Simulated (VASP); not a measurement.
# Al2O3: NMR shieldings, part 4 of 8

Aim: NMR shielding tensors and field gradients of Al2O3. The cell has space group Cmc2_1, a computed entry that need not be the common form of this compound. The start is a computed cell from the Materials Project.

VASP 6.6.1, plane waves and PAW; the level of theory is named at each step.

So far. Step 2 (Relaxation): At LDA, with these data sets, the largest force is down to 0.0064 eV/Å. Step 3 (Ground state): The cell has a gap of 4.17 eV on this mesh.

## (4) Shielding tensors (continued)

Level of this step: chemical shifts by linear response (GIPAW), LDA; plane waves and PAW (Al, O) (VASP).

From OUTCAR (step 4):

```text
 Found     21 irreducible k-points:

   dimension x,y,z NGX =    48 NGY =   48 NGZ =   40
   dimension x,y,z NGXF=    96 NGYF=   96 NGZF=   80

   ENCUT  =  560.0 eV  41.16 Ry    6.42 a.u.  10.74 10.74  9.50*2*pi/ulx,y,z

   NELECT =      48.0000    total number of electrons

  Total       -1.1261204     -1.0832758     -1.2584054      0.0000000      0.0000000      0.0000000
  in kB      -13.7650789    -13.2413705    -15.3820586      0.0000000      0.0000000      0.0000000
  external PRESSURE =     -14.1295027 kB  Pullay stress =       0.0000000 kB

  energy-cutoff  :      560.00
  volume of cell :      131.07
      direct lattice vectors                 reciprocal lattice vectors
     4.835558430 -2.752168530  0.000000000     0.103400674 -0.181674921  0.000000000
     4.835558430  2.752168530  0.000000000     0.103400674  0.181674921  0.000000000
     0.000000000  0.000000000  4.924532930     0.000000000  0.000000000  0.203064943

 POSITION                                       TOTAL-FORCE (eV/Angst)
 -----------------------------------------------------------------------------------
      1.62826      0.88094      4.58619        -0.019176      0.001601      0.003227
      8.04286      0.88094      4.58619         0.019176      0.001601      0.003227
      1.62826     -0.88094      2.12392        -0.019176     -0.001601      0.003227
      8.04286     -0.88094      2.12392         0.019176     -0.001601      0.003227
      4.83556      1.56669      2.40840        -0.000000      0.025508     -0.022001
      2.15156      0.65516      2.89585        -0.001872     -0.001221      0.007774
      7.51956      0.65516      2.89585         0.001872     -0.001221      0.007774
      2.15156     -0.65516      0.43358        -0.001872      0.001221      0.007774
      7.51956     -0.65516      0.43358         0.001872      0.001221      0.007774
      4.83556     -1.56669      4.87066        -0.000000     -0.025508     -0.022001
 -----------------------------------------------------------------------------------
    total drift:                               -0.000000     -0.000000      0.002291

 Electric field gradients after diagonalization (V/A^2)
 (convention: |V_zz| > |V_xx| > |V_yy|)
----------------------------------------------------------------------
 ion       V_xx      V_yy      V_zz     asymmetry (V_yy - V_xx)/ V_zz
----------------------------------------------------------------------
   1      22.494    11.310   -33.805       0.331
   2      22.494    11.310   -33.805       0.331
   3      22.494    11.310   -33.805       0.331
   4      22.494    11.310   -33.805       0.331
   5     -24.112   -13.608    37.721       0.278
   6      27.587    23.637   -51.225       0.077
   7      27.587    23.637   -51.225       0.077
   8      27.587    23.637   -51.225       0.077
   9      27.587    23.637   -51.225       0.077
  10     -24.112   -13.608    37.721       0.278
----------------------------------------------------------------------

  ORBITAL MAGNETIC SUSCEPTIBILITY, excluding core contribution
 -------------------------------------------------------------
  Approximate magnetic susceptibility, pGv (10^-6 cm^3/mole)
     1        -68.561040          0.000000          0.000000
     2          0.000000        -67.968254          0.000000
     3          0.000000          0.000000        -68.514504
 -------------------------------------------------------------
  Approximate magnetic susceptibility, vGv (10^-6 cm^3/mole)
     1        -66.262194          0.000000          0.000000
     2          0.000000        -64.180923          0.000000
     3          0.000000          0.000000        -65.711623

  CSA tensor (J. Mason, Solid State Nucl. Magn. Reson. 2, 285 (1993))
  for chemical shielding  (including the isotropic core contribution)

  BDIR labels direction of applied magnetic field (i.e. B0)
  For BDIR==1, B0 along x-axis, etc.
  Induced field listed along cartesian directions for each BDIR
 ------------------------------------------------------------------------------------------
                 EXCLUDING G=0 CONTRIBUTION              INCLUDING G=0 CONTRIBUTION
 ------------------------------------------------------------------------------------------
  ion  BDIR            X           Y           Z                X           Y           Z
          (   iso_shield        span        skew ) (   iso_shield        span        skew )
 ------------------------------------------------------------------------------------------
    1     1     506.7945    -12.2784    -12.5754         515.3940    -12.2784    -12.5754
          2      -5.0540    437.4675      8.5436          -5.0540    446.0041      8.5436
          3      -9.6223      6.3230    448.3721          -9.6223      6.3230    456.9667
          (     464.2114     76.5960      0.6009 ) (     472.7883     76.6471      0.6001 )

    2     1     506.7945     12.2784     12.5754         515.3940     12.2784     12.5754
          2       5.0540    437.4675      8.5436           5.0540    446.0041      8.5436
          3       9.6223      6.3230    448.3721           9.6223      6.3230    456.9667
          (     464.2114     76.5960      0.6009 ) (     472.7883     76.6471      0.6001 )

    3     1     506.7945     12.2784    -12.5754         515.3940     12.2784    -12.5754
          2       5.0540    437.4675     -8.5436           5.0540    446.0041     -8.5436
          3      -9.6223     -6.3230    448.3721          -9.6223     -6.3230    456.9667
          (     464.2114     76.5960      0.6009 ) (     472.7883     76.6471      0.6001 )

    4     1     506.7945    -12.2784     12.5754         515.3940    -12.2784     12.5754
          2      -5.0540    437.4675     -8.5436          -5.0540    446.0041     -8.5436
          3       9.6223     -6.3230    448.3721           9.6223     -6.3230    456.9667
          (     464.2114     76.5960      0.6009 ) (     472.7883     76.6471      0.6001 )

    5     1     261.2352      0.0000      0.0000         269.8347      0.0000      0.0000
          2       0.0000    188.0668      2.5139           0.0000    196.6034      2.5139
          3       0.0000      2.4048    196.5781           0.0000      2.4048    205.1727
          (     215.2934     73.8279      0.7337 ) (     223.8703     73.8869      0.7325 )

    6     1     188.0494     15.9380     -3.4921         196.6489     15.9380     -3.4921
          2      13.4338    207.3148      1.4525          13.4338    215.8514      1.4525
          3      -4.7297      0.8118    211.3148          -4.7297      0.8118    219.9094
          (     202.2263     35.9190     -0.7838 ) (     210.8032     35.8885     -0.7856 )

    7     1     188.0494    -15.9380      3.4921         196.6489    -15.9380      3.4921
          2     -13.4338    207.3148      1.4525         -13.4338    215.8514      1.4525
          3       4.7297      0.8118    211.3148           4.7297      0.8118    219.9094
          (     202.2263     35.9190     -0.7838 ) (     210.8032     35.8885     -0.7856 )

    8     1     188.0494    -15.9380     -3.4921         196.6489    -15.9380     -3.4921
          2     -13.4338    207.3148     -1.4525         -13.4338    215.8514     -1.4525
          3      -4.7297     -0.8118    211.3148          -4.7297     -0.8118    219.9094
          (     202.2263     35.9190     -0.7838 ) (     210.8032     35.8885     -0.7856 )

    9     1     188.0494     15.9380      3.4921         196.6489     15.9380      3.4921
          2      13.4338    207.3148     -1.4525          13.4338    215.8514     -1.4525
          3       4.7297     -0.8118    211.3148           4.7297     -0.8118    219.9094
          (     202.2263     35.9190     -0.7838 ) (     210.8032     35.8885     -0.7856 )

   10     1     261.2352      0.0000      0.0000         269.8347      0.0000      0.0000
          2       0.0000    188.0668     -2.5139           0.0000    196.6034     -2.5139
          3       0.0000     -2.4048    196.5781           0.0000     -2.4048    205.1727
          (     215.2934     73.8279      0.7337 ) (     223.8703     73.8869      0.7325 )
 ------------------------------------------------------------------------------------------

[... 6 parts as in an earlier step ...]

[... 1 further part left out ...]
```

A gap read on the k-mesh alone can miss the band edges.

Numbers from this step:

- free energy (TOTEN): -81.2726 eV
- Fermi energy: 1.480 eV
- pressure: -1.413 GPa
- gap on the k-mesh: 4.164 eV
- least direct gap on the k-mesh: 4.164 eV

Valence and core; the G = 0 term is that of a spherical sample. NMR shielding, by row:

```
atom  isotropic shielding (ppm)  span (ppm)     skew  isotropic shielding without the G = 0 term (ppm)
 Al1                      472.8       76.65   0.6001                                             464.2
 Al2                      472.8       76.65   0.6001                                             464.2
 Al3                      472.8       76.65   0.6001                                             464.2
 Al4                      472.8       76.65   0.6001                                             464.2
  O5                      223.9       73.89   0.7325                                             215.3
  O6                      210.8       35.89  -0.7856                                             202.2
  O7                      210.8       35.89  -0.7856                                             202.2
  O8                      210.8       35.89  -0.7856                                             202.2
  O9                      210.8       35.89  -0.7856                                             202.2
 O10                      223.9       73.89   0.7325                                             215.3
```

Ordered as |Vzz| ≥ |Vxx| ≥ |Vyy|, the program's way. Electric field gradients, by row:

```
atom  Vxx (V/Å²)  Vyy (V/Å²)  Vzz (V/Å²)  asymmetry
 Al1       22.49       11.31       -33.8      0.331
 Al2       22.49       11.31       -33.8      0.331
 Al3       22.49       11.31       -33.8      0.331
 Al4       22.49       11.31       -33.8      0.331
  O5      -24.11      -13.61       37.72      0.278
  O6       27.59       23.64      -51.23      0.077
  O7       27.59       23.64      -51.23      0.077
  O8       27.59       23.64      -51.23      0.077
  O9       27.59       23.64      -51.23      0.077
 O10      -24.11      -13.61       37.72      0.278
```

Wall times in the study that this comes from, which may hold more runs than are used here (VASP, LDA, Al2O3, 10 atoms), all on 4 MPI ranks of AMD EPYC 7R43 (Zen 3), shared host:

| run | k-mesh | cutoff | runs | wall time |
| --- | --- | --- | --- | --- |
| relaxation of atoms | 4×4×4 | 520 eV | 1 | 2.5 min |
| SCF | 5×5×5 | 520 eV | 1 | 34 s |
| NMR shieldings and field gradients | 4×4×4 | 560 eV | 2 | 19 to 31 min each |

[end of part 4 of 8]

[Lines on the potential files, build, host, timing and source positions are cut from VASP's logs without a mark.]

[Logs are printed without paths, hosts, clocks, repeated set-up lines and the standing remarks that a program may print on its own settings, such as how far it seeks lower states.]

[Hosts, paths, dates, database ids (printed as entryN), source tags and the programs' standing remarks are cut or masked in the printed files.]
